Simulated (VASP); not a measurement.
# ZnAg (Pm-3m) in VASP: single point with r2SCAN

Aim: the single point of ZnAg with r2SCAN.

All numbers are computed with VASP 6.6.1; they aren't measurements. Logs are shortened: lines on timing, memory, paths and dates and some standing lists are left out, and cuts for length are marked.

**1. The cell of the first run**

It takes space group Pm-3m (No. 221, cubic). Conventional cell: a = 3.141 Å, b = 3.141 Å, c = 3.141 Å, α = 90.00°, β = 90.00°, γ = 90.00°. Zn (site symmetry m-3m) has 8 Ag at 2.72 Å and 6 Zn at 3.14 Å within 3.6 Å. Ag (site symmetry m-3m) has 8 Zn at 2.72 Å and 6 Ag at 3.14 Å within 3.6 Å.

**2. Single point, r2SCAN**

POSCAR reads:

```
ZnAg
1.0
    3.1412212868      0.0000000000      0.0000000000
    0.0000000000      3.1412212868      0.0000000000
    0.0000000000      0.0000000000      3.1412212868
Zn Ag
1 1
Direct
    0.5000000000      0.5000000000      0.5000000000
    0.0000000000      0.0000000000      0.0000000000
```

INCAR.step1 reads:

```
PREC = Accurate
ENCUT = 520
ISMEAR = -1
SIGMA = 0.1
LREAL = F
LASPH = T
NELM = 60
NBANDS = 18
GGA = PE
ALGO = Normal
EDIFF = 1E-4
LWAVE = T
LCHARG = F
```

INCAR.step2 reads:

```
PREC = Accurate
ENCUT = 520
EDIFF = 1E-6
ISMEAR = -1
SIGMA = 0.1
LREAL = F
LASPH = T
NELM = 60
ALGO = Normal
ISIF = 2
LWAVE = F
LCHARG = T
METAGGA = R2SCAN
LMIXTAU = T
LELF = T
LVHAR = T
NBANDS = 18
ISTART = 1
```

KPOINTS reads:

```
Automatic mesh
0
Gamma
  10 10 10
```

Potentials or basis: VASP PAW PBE potentials, release 64 (Zn, Ag).

Run with:

```bash
cat potpaw_PBE.64/Zn/POTCAR potpaw_PBE.64/Ag/POTCAR > POTCAR
cp INCAR.step1 INCAR
mpirun -np 1 vasp_std > vasp.out
cp INCAR.step2 INCAR
mpirun -np 1 vasp_std > vasp.out
```

OUTCAR:

```text
PREC = Accurate
   ENCUT = 520
   EDIFF = 1E-6
   ISMEAR = -1
   LREAL = F
   LASPH = T
   NELM = 60
   ISIF = 2
   METAGGA = R2SCAN
   ISTART = 1

 ion  position               nearest neighbor table
   1  0.500  0.500  0.500-   2 2.72   2 2.72   2 2.72   2 2.72   2 2.72   2 2.72   2 2.72   2 2.72

   2  0.000  0.000  0.000-   1 2.72   1 2.72   1 2.72   1 2.72   1 2.72   1 2.72   1 2.72   1 2.72

  LATTYP: Found a simple cubic cell.
 ALAT       =     3.1412212868

  Lattice vectors:

 A1 = (   3.1412212868,   0.0000000000,   0.0000000000)
 A2 = (   0.0000000000,   3.1412212868,   0.0000000000)
 A3 = (   0.0000000000,   0.0000000000,   3.1412212868)

Analysis of symmetry for initial positions (statically):
=====================================================================
 Subroutine PRICEL returns:
 Original cell was already a primitive cell.

 Routine SETGRP: Setting up the symmetry group for a
 simple cubic supercell.

 Subroutine GETGRP returns: Found 48 space group operations
 (whereof 48 operations were pure point group operations)
 out of a pool of 48 trial point group operations.

The static configuration has the point symmetry O_h .

Analysis of symmetry for dynamics (positions and initial velocities):
=====================================================================
 Subroutine PRICEL returns:
 Original cell was already a primitive cell.

 Routine SETGRP: Setting up the symmetry group for a
 simple cubic supercell.

 Subroutine GETGRP returns: Found 48 space group operations
 (whereof 48 operations were pure point group operations)
 out of a pool of 48 trial point group operations.

The dynamic configuration has the point symmetry O_h .

 Subroutine INISYM returns: Found 48 space group operations
 (whereof 48 operations are pure point group operations),
 and found     1 'primitive' translations

----------------------------------------------------------------------------------------

                                     Primitive cell

  volume of cell :      30.9953

  direct lattice vectors                    reciprocal lattice vectors
     3.141221287  0.000000000  0.000000000     0.318347518  0.000000000  0.000000000
     0.000000000  3.141221287  0.000000000     0.000000000  0.318347518  0.000000000
     0.000000000  0.000000000  3.141221287     0.000000000  0.000000000  0.318347518

  length of vectors
     3.141221287  3.141221287  3.141221287     0.318347518  0.318347518  0.318347518

  position of ions in fractional coordinates (direct lattice)
     0.500000000  0.500000000  0.500000000
     0.000000000  0.000000000  0.000000000

  ion indices of the primitive-cell ions
   primitive index   ion index
                 1           1
                 2           2

----------------------------------------------------------------------------------------

 KPOINTS: Automatic mesh

Automatic generation of k-mesh.
 Grid dimensions read from file:
 generate k-points for:   10   10   10

 Generating k-lattice:

  Cartesian coordinates                     Fractional coordinates (reciprocal lattice)
     0.031834752  0.000000000  0.000000000     0.100000000  0.000000000  0.000000000
     0.000000000  0.031834752  0.000000000     0.000000000  0.100000000  0.000000000
     0.000000000  0.000000000  0.031834752     0.000000000  0.000000000  0.100000000

  Length of vectors
     0.031834752  0.031834752  0.031834752

  Shift w.r.t. Gamma in fractional coordinates (k-lattice)
     0.000000000  0.000000000  0.000000000

 Subroutine IBZKPT returns following result:
 ===========================================

 Found     56 irreducible k-points:

 Following reciprocal coordinates:
            Coordinates               Weight
  0.000000  0.000000  0.000000      1.000000
  0.100000  0.000000  0.000000      6.000000
  0.200000  0.000000  0.000000      6.000000
  0.300000  0.000000  0.000000      6.000000
  0.400000  0.000000  0.000000      6.000000
  0.500000  0.000000  0.000000      3.000000
[... 16 lines left out ...]
  0.200000  0.100000  0.100000     24.000000
  0.300000  0.100000  0.100000     24.000000
 [... further k-points ...]
   k-points           NKPTS =     56   k-points in BZ     NKDIM =     56   number of bands    NBANDS=     18
   number of dos      NEDOS =    301   number of ions     NIONS =      2
   total plane-waves  NPLWV =  13824
   dimension x,y,z NGX =    24 NGY =   24 NGZ =   24
   dimension x,y,z NGXF=    48 NGYF=   48 NGZF=   48
   ions per type =               1   1
   NGX,Y,Z   is equivalent  to a cutoff of  12.70, 12.70, 12.70 a.u.
   NGXF,Y,Z  is equivalent  to a cutoff of  25.40, 25.40, 25.40 a.u.
 SYSTEM =  unknown system
   PREC   = accura    normal or accurate (medium, high low for compatibility)
   ISTART =      1    job   : 0-new  1-cont  2-samecut
   ICHARG =      0    charge: 1-file 2-atom 10-const
   ISPIN  =      1    spin polarized calculation?
   LNONCOLLINEAR =      F non collinear calculations
   LSORBIT =      F    spin-orbit coupling
   LASPH  =      T    aspherical Exc in radial PAW
   ENCUT  =  520.0 eV  38.22 Ry    6.18 a.u.   5.84  5.84  5.84*2*pi/ulx,y,z
   NELM   =     60;   NELMIN=  2; NELMDL=  0     # of ELM steps
   EDIFF  = 0.1E-05   stopping-criterion for ELM
   LREAL  =      F    real-space projection
   EDIFFG = 0.1E-04   stopping-criterion for IOM
   NSW    =      0    number of steps for IOM
   IBRION =     -1    ionic relax: 0-MD 1-quasi-New 2-CG
   NFREE  =      0    steps in history (QN), initial steepest desc. (CG)
   ISIF   =      2    stress and relaxation
   ISYM   =      2    0-nonsym 1-usesym 2-fastsym
   POTIM  = 0.5000    time-step for ionic-motion
   TEBEG  =    0.0;   TEEND  =   0.0 temperature during run
   PSTRESS=    0.0 pullay stress
   NELECT =      23.0000    total number of electrons
   NUPDOWN=      -1.0000    fix difference up-down
   EMIN   =  10.00;   EMAX   =-10.00  energy-range for DOS
   EFERMI =   0.00;   METHOD = LEGACY
   ISMEAR =    -1;   SIGMA  =   0.10  broadening in eV -4-tet -1-fermi 0-gaus
   EFERMI_NEDOS =   21; number of points for ismear=-14 and -15
   IALGO  =     38    algorithm
   IMIX   =      4    mixing-type and parameters
     AMIX     =   0.40;   BMIX     =  1.00
     AMIX_MAG =   1.60;   BMIX_MAG =  1.00
  volume/ion in A,a.u.               =      15.50       104.58
  Fermi-wavevector in a.u.,A,eV,Ry     =   1.482128  2.800815 29.887946  2.196702
  Thomas-Fermi vector in A             =   2.595952
   LORBIT       =      0    0 simple, 1 ext, 2 COOP (PROOUT), +10 PAW based schemes
   METAGGA = R2SCAN    functional components
   LHFCALC =     F    Hartree Fock is set to
   AEXX    =    0.0000 exact exchange contribution
   IVDW    =     0    specifies the selected vdW correction
   LEPSILON=     F    determine dielectric tensor
   LRPA    =     F    only Hartree local field effects (RPA)
 non-spin polarized calculation
  energy-cutoff  :      520.00
  volume of cell :       31.00
 maximum number of plane-waves:       860
 NGX is ok and might be reduce to    24
   NGX = 11   NGY = 11   NGZ = 11

 number of electron      22.9999999 magnetization

 Free energy of the ion-electron system (eV)
  ---------------------------------------------------
  ext. energy  EPLUGINS =         0.00000000
  ---------------------------------------------------
  free energy    TOTEN  =       -30.32508568 eV

  energy without entropy =      -30.30572185  energy(sigma->0) =      -30.31540376

 E-fermi :   6.5233     XC(G=0): -13.1630

 val. band max:        6.4500468184   @ k =   0.4000   0.4000   0.4000
 cond. band min:       6.6009356638   @ k =   0.5000   0.4000   0.3000
 fundamental gap:      0.1508888454
 Fermi energy:         6.5233450351

 k-point     1 :       0.0000    0.0000    0.0000
  band No.  band energies     occupation
      1      -3.5049      2.00000
      2      -1.9297      2.00000
      3      -1.9297      2.00000
      4      -1.2851      2.00000
      5      -1.2851      2.00000
      6      -1.2851      2.00000
[... 10 lines left out ...]
     17      17.8383      0.00000
     18      26.6355      0.00000

 k-point     2 :       0.1000    0.0000    0.0000
  band No.  band energies     occupation
      1      -3.3314      2.00000
      2      -1.8967      2.00000
      3      -1.8829      2.00000
      4      -1.2881      2.00000
      5      -1.2881      2.00000
      6      -1.2719      2.00000
[... 10 lines left out ...]
     17      19.3671      0.00000
     18      25.8658      0.00000

 k-point     3 :       0.2000    0.0000    0.0000
  band No.  band energies     occupation
      1      -2.8287      2.00000
      2      -1.8064      2.00000
      3      -1.7551      2.00000
      4      -1.2949      2.00000
      5      -1.2949      2.00000
      6      -1.2369      2.00000
[... 10 lines left out ...]
     17      22.4991      0.00000
     18      24.5489      0.00000

 k-point     4 :       0.3000    0.0000    0.0000
  band No.  band energies     occupation
      1      -2.0957      2.00000
      2      -1.6858      2.00000
      3      -1.5432      2.00000
      4      -1.3011      2.00000
      5      -1.3011      2.00000
      6      -1.1923      2.00000
[... 375 lines left out ...]
      4      -1.3163      2.00000
      5      -1.3163      2.00000
      6      -1.2198      2.00000
[... 10 lines left out ...]
     17      19.8140      0.00000
     18      24.3220      0.00000

 k-point    23 :       0.2000    0.1000    0.1000
  band No.  band energies     occupation
      1      -2.5301      2.00000
      2      -1.7410      2.00000
      3      -1.6928      2.00000
      4      -1.3377      2.00000
      5      -1.3282      2.00000
      6      -1.1923      2.00000
[... 10 lines left out ...]
     17      22.3741      0.00000
     18      22.4049      0.00000

 k-point    24 :       0.3000    0.1000    0.1000
  band No.  band energies     occupation
      1      -1.9285      2.00000
      2      -1.6429      2.00000
      3      -1.5274      2.00000
      4      -1.3423      2.00000
      5      -1.2807      2.00000
      6      -1.1369      2.00000
[... 10 lines left out ...]
     17      20.3331      0.00000
     18      20.9714      0.00000

 [... further k-points ...]

------------------------ aborting loop because EDIFF is reached ----------------------------------------

  FORCE on cell =-STRESS in cart. coord.  units (eV):
  Direction    XX          YY          ZZ          XY          YZ          ZX
  --------------------------------------------------------------------------------------
  -------------------------------------------------------------------------------------
  Total        0.0439794      0.0439794      0.0439794     -0.0000000     -0.0000000     -0.0000000
  in kB        2.2733418      2.2733418      2.2733418     -0.0000000     -0.0000000     -0.0000000
  external PRESSURE =       2.2733418 kB  Pullay stress =       0.0000000 kB

 VOLUME and BASIS-vectors are now :
 -----------------------------------------------------------------------------
  energy-cutoff  :      520.00
  volume of cell :       31.00
      direct lattice vectors                 reciprocal lattice vectors
     3.141221287  0.000000000  0.000000000     0.318347518  0.000000000  0.000000000
     0.000000000  3.141221287  0.000000000     0.000000000  0.318347518  0.000000000
     0.000000000  0.000000000  3.141221287     0.000000000  0.000000000  0.318347518

 POSITION                                       TOTAL-FORCE (eV/Angst)
 -----------------------------------------------------------------------------------
      1.57061      1.57061      1.57061         0.000000      0.000000      0.000000
      0.00000      0.00000      0.00000         0.000000      0.000000      0.000000
 -----------------------------------------------------------------------------------
    total drift:                                0.000000      0.000000     -0.000000

  FREE ENERGIE OF THE ION-ELECTRON SYSTEM (eV)
  ---------------------------------------------------
  free  energy   TOTEN  =       -30.3250856833 eV

  energy  without entropy=      -30.3057218456  energy(sigma->0) =      -30.31540376
```

Run time: 1.7 min. Hardware: 1 thread of Intel Xeon 8259CL, shared host; peak memory 0.17 GiB.

Results:

- Free energy: -30.3251 eV
- Pressure: 0.2 GPa
- Band gap on the k mesh: zero (an odd number of electrons rules out a gap without spin polarisation)

Levels at points of the mesh, in eV from the Fermi level:
```csv
k point,band 10,band 11,band 12,band 13,band 14,band 15
"(0.00, 0.00, 0.00)",-4.72,-4.72,5.61,5.61,5.61,11.11
"(0.50, 0.00, 0.00)",-5.51,-4.86,-2.88,11.05,11.05,11.15
"(0.50, 0.50, 0.00)",-4.36,-1.84,-1.84,1.51,2.33,11.45
"(0.50, 0.50, 0.50)",-4.32,2.00,4.22,4.22,4.22,4.80
```

Caveat: the PAW data sets were made with another functional, which shifts forces and pressure a little.

The gap in the log of VASP goes by the Fermi energy; the results here count the filled bands.